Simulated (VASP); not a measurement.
# BaScO3 (Pm-3m) in VASP: notebook

Runs on BaScO3. Level: PBEsol. Tasks: single point, relaxation of cell and atoms.

Everything below comes from runs of VASP 6.6.1. Logs are shortened: lines on timing, memory, paths and dates and some standing lists are left out, and cuts for length are marked.

### 1 The cell of the first run

The structure is cubic, space group Pm-3m (No. 221). The conventional cell has a = 4.144 Å, b = 4.144 Å, c = 4.144 Å, α = 90.00°, β = 90.00°, γ = 90.00°. Within 3.9 Å of Ba (site symmetry m-3m) lie 12 O at 2.93 Å and 8 Sc at 3.59 Å. Sc (site symmetry m-3m) has 6 O at 2.07 Å within 2.7 Å. O (site symmetry 4/mmm) has 2 Sc at 2.07 Å within 2.7 Å.

### 2 Single point, PBEsol

INCAR reads:

```
SYSTEM = BaScO3
ALGO = Normal ; EDIFF = 1E-7
ENCUT = 520 ; GGA = PS
ISIF = 2 ; ISMEAR = -1
LASPH = .True. ; LCHARG = .True.
LELF = .True. ; LREAL = .False.
LVHAR = .True. ; LWAVE = .False.
NBANDS = 28 ; NELM = 80
PREC = Accurate ; SIGMA = 0.1
```

KPOINTS reads:

```
k-points
0
Gamma
  6 6 6
  0 0 0
```

POSCAR reads:

```
BaScO3
1.0
    4.1440826163      0.0000000000      0.0000000000
    0.0000000000      4.1440826163      0.0000000000
    0.0000000000      0.0000000000      4.1440826163
Ba Sc O
1 1 3
Direct
    0.0000000000      0.0000000000      0.0000000000
    0.5000000000      0.5000000000      0.5000000000
    0.5000000000      0.5000000000      0.0000000000
    0.5000000000      0.0000000000      0.5000000000
    0.0000000000      0.5000000000      0.5000000000
```

Potentials or basis: VASP PAW PBE potentials, release 64 (Ba_sv, Sc_sv, O).

Launch:

```sh
$ cat potpaw_PBE.64/Ba_sv/POTCAR potpaw_PBE.64/Sc_sv/POTCAR potpaw_PBE.64/O/POTCAR > POTCAR
$ mpirun -np 1 vasp_std > vasp.out
```

OUTCAR:

```text
SYSTEM = BaScO3
   EDIFF = 1E-7
   ENCUT = 520
   GGA = PS
   ISIF = 2
   ISMEAR = -1
   LASPH = .True.
   LREAL = .False.
   NELM = 80
   PREC = Accurate

 ion  position               nearest neighbor table
   1  0.000  0.000  0.000-   3 2.93   4 2.93   5 2.93   4 2.93   5 2.93   3 2.93   5 2.93   5 2.93
                             3 2.93   4 2.93   4 2.93   3 2.93   2 3.59   2 3.59   2 3.59   2 3.59
   2  0.500  0.500  0.500-   3 2.07   4 2.07   5 2.07   3 2.07   4 2.07   5 2.07   1 3.59   1 3.59
                             1 3.59   1 3.59   1 3.59   1 3.59   1 3.59   1 3.59
   3  0.500  0.500  0.000-   2 2.07   2 2.07   1 2.93   1 2.93   1 2.93   1 2.93
   4  0.500  0.000  0.500-   2 2.07   2 2.07   1 2.93   1 2.93   1 2.93   1 2.93
   5  0.000  0.500  0.500-   2 2.07   2 2.07   1 2.93   1 2.93   1 2.93   1 2.93

  LATTYP: Found a simple cubic cell.
 ALAT       =     4.1440826163

  Lattice vectors:

 A1 = (   4.1440826163,   0.0000000000,   0.0000000000)
 A2 = (   0.0000000000,   4.1440826163,   0.0000000000)
 A3 = (   0.0000000000,   0.0000000000,   4.1440826163)

Analysis of symmetry for initial positions (statically):
=====================================================================
 Subroutine PRICEL returns:
 Original cell was already a primitive cell.

 Routine SETGRP: Setting up the symmetry group for a
 simple cubic supercell.

 Subroutine GETGRP returns: Found 48 space group operations
 (whereof 48 operations were pure point group operations)
 out of a pool of 48 trial point group operations.

The static configuration has the point symmetry O_h .

Analysis of symmetry for dynamics (positions and initial velocities):
=====================================================================
 Subroutine PRICEL returns:
 Original cell was already a primitive cell.

 Routine SETGRP: Setting up the symmetry group for a
 simple cubic supercell.

 Subroutine GETGRP returns: Found 48 space group operations
 (whereof 48 operations were pure point group operations)
 out of a pool of 48 trial point group operations.

The dynamic configuration has the point symmetry O_h .

 Subroutine INISYM returns: Found 48 space group operations
 (whereof 48 operations are pure point group operations),
 and found     1 'primitive' translations

----------------------------------------------------------------------------------------

                                     Primitive cell

  volume of cell :      71.1681

  direct lattice vectors                    reciprocal lattice vectors
     4.144082616  0.000000000  0.000000000     0.241307931  0.000000000  0.000000000
     0.000000000  4.144082616  0.000000000     0.000000000  0.241307931  0.000000000
     0.000000000  0.000000000  4.144082616     0.000000000  0.000000000  0.241307931

  length of vectors
     4.144082616  4.144082616  4.144082616     0.241307931  0.241307931  0.241307931

  position of ions in fractional coordinates (direct lattice)
     0.000000000  0.000000000  0.000000000
     0.500000000  0.500000000  0.500000000
     0.500000000  0.500000000  0.000000000
     0.500000000  0.000000000  0.500000000
     0.000000000  0.500000000  0.500000000

  ion indices of the primitive-cell ions
   primitive index   ion index
                 1           1
                 2           2
                 3           3
                 4           4
                 5           5

----------------------------------------------------------------------------------------

 KPOINTS: k-points

Automatic generation of k-mesh.
 Grid dimensions read from file:
 generate k-points for:    6    6    6

 Generating k-lattice:

  Cartesian coordinates                     Fractional coordinates (reciprocal lattice)
     0.040217988  0.000000000  0.000000000     0.166666667  0.000000000  0.000000000
     0.000000000  0.040217988  0.000000000     0.000000000  0.166666667  0.000000000
     0.000000000  0.000000000  0.040217988     0.000000000  0.000000000  0.166666667

  Length of vectors
     0.040217988  0.040217988  0.040217988

  Shift w.r.t. Gamma in fractional coordinates (k-lattice)
     0.000000000  0.000000000  0.000000000

 Subroutine IBZKPT returns following result:
 ===========================================

 Found     20 irreducible k-points:

 Following reciprocal coordinates:
            Coordinates               Weight
  0.000000  0.000000  0.000000      1.000000
  0.166667  0.000000  0.000000      6.000000
  0.333333  0.000000  0.000000      6.000000
  0.500000  0.000000  0.000000      3.000000
  0.166667  0.166667  0.000000     12.000000
  0.333333  0.166667  0.000000     24.000000
[... 12 lines left out ...]
  0.500000  0.500000  0.333333      6.000000
  0.500000  0.500000  0.500000      1.000000
   k-points           NKPTS =     20   k-points in BZ     NKDIM =     20   number of bands    NBANDS=     28
   number of dos      NEDOS =    301   number of ions     NIONS =      5
   total plane-waves  NPLWV =  32768
   dimension x,y,z NGX =    32 NGY =   32 NGZ =   32
   dimension x,y,z NGXF=    64 NGYF=   64 NGZF=   64
   ions per type =               1   1   3
   NGX,Y,Z   is equivalent  to a cutoff of  12.84, 12.84, 12.84 a.u.
   NGXF,Y,Z  is equivalent  to a cutoff of  25.67, 25.67, 25.67 a.u.
 SYSTEM =  BaScO3
   PREC   = accura    normal or accurate (medium, high low for compatibility)
   ISTART =      0    job   : 0-new  1-cont  2-samecut
   ICHARG =      2    charge: 1-file 2-atom 10-const
   ISPIN  =      1    spin polarized calculation?
   LNONCOLLINEAR =      F non collinear calculations
   LSORBIT =      F    spin-orbit coupling
   LASPH  =      T    aspherical Exc in radial PAW
   ENCUT  =  520.0 eV  38.22 Ry    6.18 a.u.   7.71  7.71  7.71*2*pi/ulx,y,z
   NELM   =     80;   NELMIN=  2; NELMDL= -5     # of ELM steps
   EDIFF  = 0.1E-06   stopping-criterion for ELM
   LREAL  =      F    real-space projection
   EDIFFG = 0.1E-05   stopping-criterion for IOM
   NSW    =      0    number of steps for IOM
   IBRION =     -1    ionic relax: 0-MD 1-quasi-New 2-CG
   NFREE  =      0    steps in history (QN), initial steepest desc. (CG)
   ISIF   =      2    stress and relaxation
   ISYM   =      2    0-nonsym 1-usesym 2-fastsym
   POTIM  = 0.5000    time-step for ionic-motion
   TEBEG  =    0.0;   TEEND  =   0.0 temperature during run
   PSTRESS=    0.0 pullay stress
   NELECT =      39.0000    total number of electrons
   NUPDOWN=      -1.0000    fix difference up-down
   EMIN   =  10.00;   EMAX   =-10.00  energy-range for DOS
   EFERMI =   0.00;   METHOD = LEGACY
   ISMEAR =    -1;   SIGMA  =   0.10  broadening in eV -4-tet -1-fermi 0-gaus
   EFERMI_NEDOS =   21; number of points for ismear=-14 and -15
   IALGO  =     38    algorithm
   IMIX   =      4    mixing-type and parameters
     AMIX     =   0.40;   BMIX     =  1.00
     AMIX_MAG =   1.60;   BMIX_MAG =  1.00
  volume/ion in A,a.u.               =      14.23        96.05
  Fermi-wavevector in a.u.,A,eV,Ry     =   1.339681  2.531629 24.418979  1.794744
  Thomas-Fermi vector in A             =   2.468053
   LORBIT       =      0    0 simple, 1 ext, 2 COOP (PROOUT), +10 PAW based schemes
   GGA     = PS    functional components
   LHFCALC =     F    Hartree Fock is set to
   AEXX    =    0.0000 exact exchange contribution
   IVDW    =     0    specifies the selected vdW correction
   LEPSILON=     F    determine dielectric tensor
   LRPA    =     F    only Hartree local field effects (RPA)
 non-spin polarized calculation
  energy-cutoff  :      520.00
  volume of cell :       71.17
 maximum number of plane-waves:      1936
 NGX is ok and might be reduce to    32
   NGX = 15   NGY = 15   NGZ = 15

 number of electron      39.0000009 magnetization

 Free energy of the ion-electron system (eV)
  ---------------------------------------------------
  ext. energy  EPLUGINS =         0.00000000
  ---------------------------------------------------
  free energy    TOTEN  =       -38.64936008 eV

  energy without entropy =      -38.49654007  energy(sigma->0) =      -38.57295007

 E-fermi :   1.7944     XC(G=0): -10.9374

 val. band max:        1.7908542322   @ k =   0.1667   0.1667   0.0000
 cond. band min:       1.8106107719   @ k =   0.5000   0.3333   0.0000
 fundamental gap:      0.0197565396
 Fermi energy:         1.7944275750

 k-point     1 :       0.0000    0.0000    0.0000
  band No.  band energies     occupation
      1     -44.3184      2.00000
      2     -23.1657      2.00000
      3     -23.1657      2.00000
      4     -23.1657      2.00000
      5     -23.0029      2.00000
      6     -14.2865      2.00000
[... 20 lines left out ...]
     27       9.1657      0.00000
     28       9.1657      0.00000

 k-point     2 :       0.1667    0.0000    0.0000
  band No.  band energies     occupation
      1     -44.3178      2.00000
      2     -23.2443      2.00000
      3     -23.1645      2.00000
      4     -23.1645      2.00000
      5     -22.9468      2.00000
      6     -14.2830      2.00000
[... 20 lines left out ...]
     27       9.1674      0.00000
     28       9.7225      0.00000

 k-point     3 :       0.3333    0.0000    0.0000
  band No.  band energies     occupation
      1     -44.3166      2.00000
      2     -23.3555      2.00000
      3     -23.1623      2.00000
      4     -23.1623      2.00000
      5     -22.8782      2.00000
      6     -14.3608      2.00000
[... 20 lines left out ...]
     27       9.9874      0.00000
     28      10.0350      0.00000

 k-point     4 :       0.5000    0.0000    0.0000
  band No.  band energies     occupation
      1     -44.3160      2.00000
      2     -23.4031      2.00000
      3     -23.1612      2.00000
      4     -23.1612      2.00000
      5     -22.8508      2.00000
      6     -14.4180      2.00000
[... 454 lines left out ...]
     27      10.5340      0.00000
     28      11.3164      0.00000

 k-point    19 :       0.5000    0.5000    0.3333
  band No.  band energies     occupation
      1     -44.3118      2.00000
      2     -23.3155      2.00000
      3     -23.3155      2.00000
      4     -23.2757      2.00000
      5     -22.8566      2.00000
      6     -13.4665      2.00000
[... 20 lines left out ...]
     27      10.8378      0.00000
     28      11.6954      0.00000

 k-point    20 :       0.5000    0.5000    0.5000
  band No.  band energies     occupation
      1     -44.3112      2.00000
      2     -23.3138      2.00000
      3     -23.3138      2.00000
      4     -23.3138      2.00000
      5     -22.8459      2.00000
      6     -13.2895      2.00000
[... 20 lines left out ...]
     27      11.5676      0.00000
     28      11.5676      0.00000

------------------------ aborting loop because EDIFF is reached ----------------------------------------

  FORCE on cell =-STRESS in cart. coord.  units (eV):
  Direction    XX          YY          ZZ          XY          YZ          ZX
  --------------------------------------------------------------------------------------
  -------------------------------------------------------------------------------------
  Total        0.6609139      0.6609139      0.6609139      0.0000000      0.0000000     -0.0000000
  in kB       14.8788808     14.8788808     14.8788808      0.0000000      0.0000000     -0.0000000
  external PRESSURE =      14.8788808 kB  Pullay stress =       0.0000000 kB

 VOLUME and BASIS-vectors are now :
 -----------------------------------------------------------------------------
  energy-cutoff  :      520.00
  volume of cell :       71.17
      direct lattice vectors                 reciprocal lattice vectors
     4.144082616  0.000000000  0.000000000     0.241307931  0.000000000  0.000000000
     0.000000000  4.144082616  0.000000000     0.000000000  0.241307931  0.000000000
     0.000000000  0.000000000  4.144082616     0.000000000  0.000000000  0.241307931

 POSITION                                       TOTAL-FORCE (eV/Angst)
 -----------------------------------------------------------------------------------
      0.00000      0.00000      0.00000         0.000000      0.000000      0.000000
      2.07204      2.07204      2.07204         0.000000      0.000000      0.000000
      2.07204      2.07204      0.00000         0.000000      0.000000      0.000000
      2.07204      0.00000      2.07204         0.000000      0.000000      0.000000
      0.00000      2.07204      2.07204         0.000000      0.000000      0.000000
 -----------------------------------------------------------------------------------
    total drift:                                0.000000     -0.000000     -0.000000

  FREE ENERGIE OF THE ION-ELECTRON SYSTEM (eV)
  ---------------------------------------------------
  free  energy   TOTEN  =       -38.6493600763 eV

  energy  without entropy=      -38.4965400655  energy(sigma->0) =      -38.57295007
```

Wall time 68 s (1 thread of Intel Xeon 8259CL, shared host); peak memory 0.2 GiB.

What came out:

| Property | Result |
| --- | --- |
| Free energy | -38.6494 eV |
| Pressure | 1.5 GPa |
| Band gap on the k mesh | zero (an odd number of electrons rules out a gap without spin polarisation) |

Levels at points of the mesh, in eV from the Fermi level:
| k point | band 17 | band 18 | band 19 | band 20 | band 21 | band 22 | band 23 | band 24 |
| --- | --- | --- | --- | --- | --- | --- | --- | --- |
| (0.00, 0.00, 0.00) | -0.70 | 0.22 | 0.22 | 0.22 | 4.47 | 4.47 | 4.47 | 5.01 |
| (0.50, 0.00, 0.00) | -1.17 | -1.17 | -0.13 | -0.13 | 4.93 | 6.34 | 6.34 | 6.81 |
| (0.50, 0.50, 0.00) | -0.73 | -0.62 | -0.62 | 0.17 | 6.30 | 6.30 | 6.84 | 7.08 |
| (0.50, 0.50, 0.50) | -1.86 | 0.24 | 0.24 | 0.24 | 6.56 | 6.56 | 6.56 | 7.18 |

Caveat: the PAW data sets were made with another functional, which shifts forces and pressure a little; spin-orbit coupling is left out, which moves the levels of the heavy elements; an odd number of electrons without spin polarisation forces a metal; a magnetic or distorted state may lie lower.

### 3 Single point, PBEsol

This run uses another cell than the first one, of 14.47 Å³/atom.

INCAR reads:

```
SYSTEM = BaScO3
ALGO = Normal ; EDIFF = 1E-6
ENCUT = 520 ; GGA = PS
ISIF = 2 ; ISMEAR = -1
LASPH = .True. ; LCHARG = .True.
LELF = .True. ; LREAL = .False.
LVHAR = .True. ; LWAVE = .False.
NBANDS = 28 ; NELM = 60
PREC = Accurate ; SIGMA = 0.1
```

KPOINTS is that of step 2.

Changes to POSCAR since step 2:

```diff
@@ -2,5 +2,5 @@
 1.0
-    4.1440826163      0.0000000000      0.0000000000
-    0.0000000000      4.1440826163      0.0000000000
-    0.0000000000      0.0000000000      4.1440826163
+    4.1668437402      0.0000000000      0.0000000000
+    0.0000000000      4.1668437402      0.0000000000
+    0.0000000000      0.0000000000      4.1668437402
 Ba Sc O
```

Potentials or basis: VASP PAW PBE potentials, release 64 (Ba_sv, Sc_sv, O).

Launch:

```sh
$ cat potpaw_PBE.64/Ba_sv/POTCAR potpaw_PBE.64/Sc_sv/POTCAR potpaw_PBE.64/O/POTCAR > POTCAR
$ mpirun -np 1 vasp_std > vasp.out
```

It took 60 s on 1 thread of Intel Xeon 8259CL, shared host; peak memory 0.2 GiB.

The run converged. Its results:

```
Free energy            : -38.6535 eV
Pressure               : -0.6 GPa
Band gap on the k mesh : zero (an odd number of electrons rules out a gap without spin polarisation)
```

Levels at points of the mesh, in eV from the Fermi level:
| k point | band 16 | band 17 | band 18 | band 19 | band 20 | band 21 | band 22 | band 23 | band 24 | band 25 |
| --- | --- | --- | --- | --- | --- | --- | --- | --- | --- | --- |
| (0.00, 0.00, 0.00) | -0.68 | -0.68 | 0.20 | 0.20 | 0.20 | 4.44 | 4.44 | 4.44 | 4.99 | 4.99 |
| (0.50, 0.00, 0.00) | -1.38 | -1.15 | -1.15 | -0.14 | -0.14 | 4.88 | 6.24 | 6.24 | 6.75 | 7.07 |
| (0.50, 0.50, 0.00) | -1.83 | -0.74 | -0.63 | -0.63 | 0.17 | 6.21 | 6.21 | 6.75 | 6.97 | 7.90 |
| (0.50, 0.50, 0.50) | -1.86 | -1.86 | 0.24 | 0.24 | 0.24 | 6.49 | 6.49 | 6.49 | 7.06 | 7.06 |

Caveat: the PAW data sets were made with another functional, which shifts forces and pressure a little; spin-orbit coupling is left out, which moves the levels of the heavy elements; an odd number of electrons without spin polarisation forces a metal; a magnetic or distorted state may lie lower.

### 4 Relaxation of cell and atoms, PBEsol, target pressure -2 GPa, at which the enthalpy is minimised

This run uses another cell than the first one, of 15.03 Å³/atom.

INCAR reads:

```
SYSTEM = BaScO3
  ALGO = Normal
  EDIFF = 1E-6
  EDIFFG = -0.05
  ENCUT = 600
  GGA = PS
  IBRION = 2
  ISIF = 3
  ISMEAR = -1
  LASPH = .True.
  LCHARG = .False.
  LREAL = .False.
  LWAVE = .False.
  NELM = 60
  NSW = 100
  PREC = Accurate
  PSTRESS = -20.0
  SIGMA = 0.1
```

KPOINTS is that of step 3.

Changes to POSCAR since step 3:

```diff
@@ -2,5 +2,5 @@
 1.0
-    4.1668437402      0.0000000000      0.0000000000
-    0.0000000000      4.1668437402      0.0000000000
-    0.0000000000      0.0000000000      4.1668437402
+    4.2196970000      0.0000000000      0.0000000000
+    0.0000000000      4.2196970000      0.0000000000
+    0.0000000000      0.0000000000      4.2196970000
 Ba Sc O
```

Launch:

```sh
$ cat potpaw_PBE.64/Ba_sv/POTCAR potpaw_PBE.64/Sc_sv/POTCAR potpaw_PBE.64/O/POTCAR > POTCAR
$ mpirun -np 1 vasp_std > vasp.out
```

It took 2.9 min on 1 thread of Intel Xeon 8259CL, shared host; peak memory 0.24 GiB.

It converged, with:

- Free energy: -38.6573 eV
- Relaxed volume: 14.62 Å³/atom
- Relaxed cell: a = 4.181 Å, b = 4.181 Å, c = 4.181 Å, α = 90.00°, β = 90.00°, γ = 90.00°
- Space group after relaxing (to 0.1 Å): Pm-3m (No. 221)
- Energy change on relaxing (the run minimises the enthalpy): -9.0 meV/atom
- Ionic steps: 3
- Pressure after relaxing: -2.0 GPa
- Band gap on the k mesh: zero (an odd number of electrons rules out a gap without spin polarisation)

The path:
| step | energy change (eV) | largest force (eV/Å) | pressure (GPa) | volume (Å³) |
| --- | --- | --- | --- | --- |
| 1 | 0.0000 | 0.0000 | -5.02 | 75.14 |
| 2 | -0.0524 | 0.0000 | -0.33 | 72.10 |
| 3 | -0.0451 | 0.0000 | -2.00 | 73.10 |

Final structure:
```cif
data_structure
_symmetry_space_group_name_H-M 'P 1'
_symmetry_Int_Tables_number 1
_cell_length_a 4.1812
_cell_length_b 4.1812
_cell_length_c 4.1812
_cell_angle_alpha 90.000
_cell_angle_beta 90.000
_cell_angle_gamma 90.000
_cell_volume 73.10
loop_
_atom_site_label
_atom_site_type_symbol
_atom_site_fract_x
_atom_site_fract_y
_atom_site_fract_z
_atom_site_occupancy
Ba1 Ba 0.00000 0.00000 0.00000 1
Sc1 Sc 0.50000 0.50000 0.50000 1
O1 O 0.50000 0.50000 0.00000 1
O2 O 0.50000 0.00000 0.50000 1
O3 O 0.00000 0.50000 0.50000 1
```

Levels at points of the mesh, in eV from the Fermi level:
| k point | band 17 | band 18 | band 19 | band 20 | band 21 | band 22 | band 23 |
| --- | --- | --- | --- | --- | --- | --- | --- |
| (0.00, 0.00, 0.00) | -0.66 | 0.19 | 0.19 | 0.19 | 4.42 | 4.42 | 4.42 |
| (0.50, 0.00, 0.00) | -1.14 | -1.14 | -0.15 | -0.15 | 4.85 | 6.18 | 6.18 |
| (0.50, 0.50, 0.00) | -0.75 | -0.63 | -0.63 | 0.17 | 6.15 | 6.15 | 6.70 |
| (0.50, 0.50, 0.50) | -1.85 | 0.24 | 0.24 | 0.24 | 6.44 | 6.44 | 6.44 |

Caveat: the cell is relaxed towards a set pressure, so the run minimises the enthalpy, not the energy; the PAW data sets were made with another functional, which shifts forces and pressure a little; spin-orbit coupling is left out, which moves the levels of the heavy elements; an odd number of electrons without spin polarisation forces a metal; a magnetic or distorted state may lie lower.

### 5 The runs side by side

| task | cell | cutoff (eV) | gap on the mesh (eV) | pressure (GPa) |
| --- | --- | --- | --- | --- |
| single point | a = 4.144 Å, 5 atoms | 520 | none | 1.5 |
| single point | a = 4.167 Å, 5 atoms | 520 | none | -0.6 |
| relaxation of cell and atoms | relaxed to -2 GPa from a = 4.220 Å, 5 atoms | 600 | none | -2.0 |

Alike in all rows: level PBEsol; potentials or basis VASP PAW PBE potentials, release 64 (Ba_sv, Sc_sv, O); no spin polarisation; k mesh 6 × 6 × 6; smearing fermi-dirac 0.1 eV.

Caveats: the PAW data sets were made with another functional, which shifts forces and pressure a little; spin-orbit coupling is left out, which moves the levels of the heavy elements; an odd number of electrons without spin polarisation forces a metal; a magnetic or distorted state may lie lower; the cell is relaxed towards a set pressure, so the run minimises the enthalpy, not the energy (at least some runs).

Absolute energies hang on the potentials; compare differences alone.
